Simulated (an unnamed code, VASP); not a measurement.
**GdZn: VASP beside the unnamed code**

One calculation is typed for both programs; each brings its own data sets and cutoff. How far apart do they land? The cell is taken from a series of VASP runs on this material, whose earlier steps may have relaxed, scaled or displaced it; both programs get it as it stands.

Method: plane waves, with VASP 6.6.1 beside it; relaxation of cell and atoms at PBE and relaxation of cell and atoms at LDA, DFT+U, in the unnamed code.

## (1) The starting structure

Symmetry: Pm-3m, No. 221, cubic system. The conventional cell has a = 3.618 Å, b = 3.618 Å, c = 3.618 Å, α = 90.00°, β = 90.00°, γ = 90.00°. Nearest to Gd lie 8 Zn at 3.13 Å. Zn has 8 Gd at 3.13 Å nearest. Farther neighbours are not listed.

Structure file:

```
Gd Zn
1.0
     3.61800    0.00000    0.00000
     0.00000    3.61800    0.00000
     0.00000    0.00000    3.61800
Gd Zn
1 1
Cartesian
  0.0000 0.0000 0.0000
  1.8090 1.8090 1.8090
```

## (2) VASP: relaxation of cell and atoms, PBE

The relaxed volume is the usual yardstick between codes: its relative difference is about their pressure difference at one cell divided by the bulk modulus.

Lines of VASP's logs that name or quote its potential files are left out.

Contents of INCAR:

```
SYSTEM = GdZn
PREC = Accurate
ENCUT = 450
EDIFF = 1E-06
NELM = 150
ISMEAR = 1
SIGMA = 0.15
LREAL = .FALSE.
ALGO = Normal
GGA = PE
NBANDS = 22
ISPIN = 2
MAGMOM = 7 0
LMAXMIX = 6
AMIX = 0.2
BMIX = 1E-04
AMIX_MAG = 0.8
BMIX_MAG = 1E-04
LORBIT = 11
LWAVE = .FALSE.
LCHARG = .FALSE.
KPAR = 2
IBRION = 2
NSW = 50
ISIF = 3
EDIFFG = -0.01
```

Contents of POSCAR:

```
GdZn
1.0
    3.6180000000      0.0000000000      0.0000000000
    0.0000000000      3.6180000000      0.0000000000
    0.0000000000      0.0000000000      3.6180000000
Gd Zn
1 1
Direct
    0.0000000000      0.0000000000      0.0000000000
    0.5000000000      0.5000000000      0.5000000000
```

Contents of KPOINTS:

```
Automatic mesh
0
Gamma
12 12 12
0 0 0
```

The projector-augmented-wave data sets are Gd and Zn (PBE family, release 64).

On the command line:

```bash
$ mpirun -np 2 vasp_std
```

Numbers of over 12 decimals in the logs are rounded to 6 here.

Log:

```text
[banner, memory and clock lines left out]
running    2 mpi-ranks, on    1 nodes
 distrk:  each k-point on    1 cores,    2 groups
 distr:  one band on    1 cores,    1 groups

 POSCAR found type information on POSCAR GdZn
 POSCAR found :  2 types and       2 ions
 LDA part: xc-table for (Slater+PW92), standard interpolation
 POSCAR, INCAR and KPOINTS ok, starting setup
 FFT: planning ... GRIDC
 FFT: planning ... GRID_SOFT
 FFT: planning ... GRID
 WAVECAR not read
 entering main loop
       N       E                     dE             d eps       ncg     rms          rms(c)
DAV:   1     0.153311468120E+03    0.15331E+03   -0.10944E+04  9878   0.600E+03
DAV:   2     0.114485107774E+02   -0.14186E+03   -0.12693E+03  9982   0.380E+02
DAV:   3    -0.912203067463E+01   -0.20571E+02   -0.20060E+02 10986   0.128E+02
DAV:   4    -0.112431166324E+02   -0.21211E+01   -0.21116E+01 13790   0.298E+01
DAV:   5    -0.114489051266E+02   -0.20579E+00   -0.20553E+00 13114   0.934E+00    0.403E+01
DAV:   6    -0.132733567121E+02   -0.18245E+01   -0.41838E+00 10410   0.693E+01    0.283E+01
DAV:   7    -0.135165970033E+02   -0.24324E+00   -0.72783E-01 13278   0.163E+01    0.306E+01
DAV:   8    -0.135221002643E+02   -0.55033E-02   -0.53223E-02 11376   0.136E+00    0.332E+01
DAV:   9    -0.135226125334E+02   -0.51227E-03   -0.14839E-02 12580   0.138E+00    0.219E+01
DAV:  10    -0.135219701440E+02    0.64239E-03   -0.16999E-02 11428   0.228E+00    0.110E+01
DAV:  11    -0.135210962095E+02    0.87393E-03   -0.17439E-02 11340   0.157E+00    0.403E+00
DAV:  12    -0.135243439888E+02   -0.32478E-02   -0.12871E-02  9864   0.203E+00    0.252E+00
DAV:  13    -0.135243351644E+02    0.88244E-05   -0.12221E-03 11812   0.546E-01    0.131E+00
DAV:  14    -0.135242947366E+02    0.40428E-04   -0.15845E-04 13264   0.183E-01    0.549E-01
DAV:  15    -0.135243150028E+02   -0.20266E-04   -0.21206E-05 11390   0.630E-02    0.261E-01
DAV:  16    -0.135243287177E+02   -0.13715E-04   -0.22933E-05 10624   0.424E-02    0.673E-02
DAV:  17    -0.135243274350E+02    0.12827E-05   -0.10806E-05 10360   0.371E-02    0.818E-02
DAV:  18    -0.135243276712E+02   -0.23619E-06   -0.68289E-07  6212   0.145E-02
   1 F= -.13524328E+02 E0= -.13524103E+02  d E =-.135243E+02  mag=     7.4629
 curvature:   0.00 expect dE= 0.000E+00 dE for cont linesearch  0.000E+00
 trial: gam= 0.00000 g(F)=  0.000E+00 g(S)=  0.441E-02 ort = 0.000E+00 (trialstep = 0.100E+01)
 search vector abs. value=  0.441E-02
 bond charge predicted
       N       E                     dE             d eps       ncg     rms          rms(c)
DAV:   1    -0.137427244495E+02   -0.21840E+00   -0.19298E+00 10418   0.281E+01    0.163E+01
DAV:   2    -0.135689458348E+02    0.17378E+00   -0.36912E-01  9448   0.169E+01    0.547E+00
DAV:   3    -0.135374476721E+02    0.31498E-01   -0.89162E-02 12078   0.762E+00    0.412E+00
DAV:   4    -0.135327392110E+02    0.47085E-02   -0.12905E-02 12572   0.226E+00    0.716E-01
DAV:   5    -0.135283550605E+02    0.43842E-02   -0.90590E-03 11712   0.245E+00    0.211E+00
DAV:   6    -0.135266218171E+02    0.17332E-02   -0.28919E-03 12762   0.663E-01    0.165E+00
DAV:   7    -0.135261793706E+02    0.44245E-03   -0.79934E-04 12930   0.385E-01    0.171E+00
DAV:   8    -0.135259054897E+02    0.27388E-03   -0.40389E-03 12910   0.711E-01    0.805E-01
DAV:   9    -0.135258031192E+02    0.10237E-03   -0.52873E-04 12902   0.404E-01    0.448E-01
DAV:  10    -0.135257967935E+02    0.63258E-05   -0.15210E-04 12538   0.266E-01    0.968E-02
DAV:  11    -0.135258015691E+02   -0.47756E-05   -0.34061E-05 13342   0.495E-02    0.419E-02
DAV:  12    -0.135258021672E+02   -0.59818E-06   -0.28888E-06  7168   0.200E-02
   2 F= -.13525802E+02 E0= -.13525524E+02  d E =-.147450E-02  mag=     7.4628
 trial-energy change:   -0.001474  1 .order   -0.001469   -0.004407    0.001468
 step:   0.7501(harm=  0.7501)  dis= 0.00000  next Energy=   -13.525980 (dE=-0.165E-02)
 bond charge predicted
       N       E                     dE             d eps       ncg     rms          rms(c)
DAV:   1    -0.135436419980E+02   -0.17840E-01   -0.12333E-01 10130   0.716E+00    0.504E+00
DAV:   2    -0.135281047975E+02    0.15537E-01   -0.53042E-02  9060   0.739E+00    0.191E+00
DAV:   3    -0.135270999056E+02    0.10049E-02   -0.37128E-03 13510   0.118E+00    0.112E+00
DAV:   4    -0.135263507168E+02    0.74919E-03   -0.10129E-03 12068   0.830E-01    0.186E-01
DAV:   5    -0.135261332437E+02    0.21747E-03   -0.31149E-04 13210   0.120E-01    0.384E-01
DAV:   6    -0.135260356847E+02    0.97559E-04   -0.81638E-05 13022   0.968E-02    0.480E-01
DAV:   7    -0.135259939676E+02    0.41717E-04   -0.30125E-05 12456   0.522E-02    0.459E-01
DAV:   8    -0.135259361751E+02    0.57792E-04   -0.11221E-04 11834   0.103E-01    0.321E-01
DAV:   9    -0.135259330650E+02    0.31101E-05   -0.41940E-05 14248   0.711E-02    0.439E-02
DAV:  10    -0.135259327201E+02    0.34493E-06   -0.71111E-06 10634   0.526E-02
   3 F= -.13525933E+02 E0= -.13525666E+02  d E =-.160505E-02  mag=     7.4626
 curvature:  -0.38 expect dE=-0.544E-05 dE for cont linesearch -0.544E-05
 trial: gam=-0.05407 g(F)=  0.106E-63 g(S)=  0.145E-04 ort = 0.253E-03 (trialstep = 0.950E+00)
 search vector abs. value=  0.478E-07
 reached required accuracy - stopping structural energy minimisation
```

From OUTCAR (step 2):

```text
ion  position               nearest neighbor table
   1  0.000  0.000  0.000-   2 3.13   2 3.13   2 3.13   2 3.13   2 3.13   2 3.13   2 3.13   2 3.13

  LATTYP: Found a simple cubic cell.
 ALAT       =     3.6180000000

 Subroutine GETGRP returns: Found 48 space group operations
 (whereof 48 operations were pure point group operations)

The static configuration has the point symmetry O_h .

 Found     84 irreducible k-points:

   k-points           NKPTS =     84   k-points in BZ     NKDIM =     84   number of bands    NBANDS=     22

   dimension x,y,z NGX =    28 NGY =   28 NGZ =   28
   dimension x,y,z NGXF=    56 NGYF=   56 NGZF=   56

   ENCUT  =  450.0 eV  33.07 Ry    5.75 a.u.   6.26  6.26  6.26*2*pi/ulx,y,z

   NELECT =      30.0000    total number of electrons

 k-points in reciprocal lattice and weights: Automatic mesh
   0.00000000  0.00000000  0.00000000       0.001
   0.08333333  0.00000000  0.00000000       0.003
   0.16666667  0.00000000  0.00000000       0.003
   0.25000000  0.00000000  0.00000000       0.003
   0.33333333  0.00000000  0.00000000       0.003
   0.41666667  0.00000000  0.00000000       0.003
   0.50000000  0.00000000  0.00000000       0.002
   0.08333333  0.08333333  0.00000000       0.007
   0.16666667  0.08333333  0.00000000       0.014
[...]
0.50000000  0.50000000  0.41666667       0.003
   0.50000000  0.50000000  0.50000000       0.001

 average (electrostatic) potential at core
       1 -42.8305       2 -36.4327

 E-fermi :   2.9604

 spin component 1
 k-point     1 :       0.0000    0.0000    0.0000
  band No.  band energies     occupation
    ...
     15      -1.7194      1.00000
     16      -1.7194      1.00000
     17      -1.6831      1.00000
     18       2.4837      1.00003
     19       2.4837      1.00003
     20       7.2645      0.00000
     21       7.2645      0.00000
     22       7.2645      0.00000

 k-point     2 :       0.0833    0.0000    0.0000
  band No.  band energies     occupation
    ...
     15      -1.7161      1.00000
     16      -1.7161      1.00000
     17      -1.6825      1.00000
     18       2.4969      1.00006
     19       2.5093      1.00009
     20       6.5898      0.00000
     21       6.5898      0.00000
     22       7.2745      0.00000

 k-point     3 :       0.1667    0.0000    0.0000
  band No.  band energies     occupation
    ...
     15      -1.7060      1.00000
     16      -1.7060      1.00000
     17      -1.6809      1.00000
     18       2.4213      1.00000
     19       2.5816      1.00103
     20       5.7928     -0.00000
     21       5.7928     -0.00000
     22       6.7864      0.00000

 k-point     4 :       0.2500    0.0000    0.0000
  band No.  band energies     occupation
    ...
     15      -1.6914      1.00000
     16      -1.6914      1.00000
     17      -1.6789      1.00000
     18       1.9985      1.00000
     19       2.6865      1.01347
     20       5.1174     -0.00000
     21       5.1174     -0.00000
     22       6.6908      0.00000

 k-point     5 :       0.3333    0.0000    0.0000
  band No.  band energies     occupation
    ...
     15      -1.6768      1.00000
     16      -1.6760      1.00000
     17      -1.6760      1.00000
     18       1.1958      1.00000
     19       2.7996      1.03106
     20       4.6064     -0.00000
     21       4.6064     -0.00000
     22       7.2518      0.00000

 k-point     6 :       0.4167    0.0000    0.0000
  band No.  band energies     occupation
    ...
     15      -1.6639      1.00000
     16      -1.6639      1.00000
     17      -1.5770      1.00000
     18       0.2308      1.00000
     19       2.8885      0.85857
     20       4.2880     -0.00000
     21       4.2880     -0.00000
     22       7.4048      0.00000

  Total       -0.0141552     -0.0141552     -0.0141552     -0.0000000     -0.0000000     -0.0000000
  in kB       -0.4853452     -0.4853452     -0.4853452     -0.0000000     -0.0000000     -0.0000000
  external PRESSURE =      -0.4853452 kB  Pullay stress =       0.0000000 kB

  energy-cutoff  :      450.00
  volume of cell :       46.73
      direct lattice vectors                 reciprocal lattice vectors
     3.601845641  0.000000000  0.000000000     0.277635440 -0.000000000  0.000000000
     0.000000000  3.601845641  0.000000000    -0.000000000  0.277635440  0.000000000
    -0.000000000 -0.000000000  3.601845641    -0.000000000 -0.000000000  0.277635440

 POSITION                                       TOTAL-FORCE (eV/Angst)
 -----------------------------------------------------------------------------------
      0.00000      0.00000      0.00000        -0.000000      0.000000      0.000000
      1.80092      1.80092      1.80092         0.000000     -0.000000     -0.000000
 -----------------------------------------------------------------------------------
    total drift:                                0.000000      0.000000      0.000000

  FREE ENERGIE OF THE ION-ELECTRON SYSTEM (eV)
  ---------------------------------------------------
  free  energy   TOTEN  =       -13.5259327201 eV

  energy  without entropy=      -13.5251329518  energy(sigma->0) =      -13.52566613

 reached required accuracy - stopping structural energy minimisation

 total charge
# of ion       s       p       d       f       tot
--------------------------------------------------
    1        2.051   5.588   0.560   7.002  15.201
    2        0.683   0.396   9.689   0.000  10.768
--------------------------------------------------
tot          2.734   5.984  10.249   7.002  25.969

 magnetization (x)
# of ion       s       p       d       f       tot
--------------------------------------------------
    1        0.001  -0.066   0.193   6.796   6.923
    2       -0.026   0.021   0.012   0.000   0.007
--------------------------------------------------
tot         -0.025  -0.046   0.205   6.796   6.930

[... 6 further parts left out ...]
```

CONTCAR:

```
GdZn
   1.00000000000000
     3.6018456408764492    0.0000000000000000    0.0000000000000000
     0.0000000000000000    3.6018456408764492    0.0000000000000000
    -0.0000000000000000   -0.0000000000000000    3.6018456408764492
  Gd              Zn
     1     1
Direct
     0.0000000000000000    0.0000000000000000    0.0000000000000000
     0.5000000000000000    0.5000000000000000    0.5000000000000000
```

Without U or exact exchange, f electrons of an open shell come out too delocalised.

(Part 1 of 2 ends here.)

[Lines on the potential files, build, host, timing and source positions are cut from VASP's logs without a mark.]

[Logs are printed without paths, hosts, clocks, repeated set-up lines and the standing remarks that a program may print on its own settings, such as how far it seeks lower states.]

[Hosts, paths, dates, database ids (printed as entryN), source tags and the programs' standing remarks are cut or masked in the printed files.]
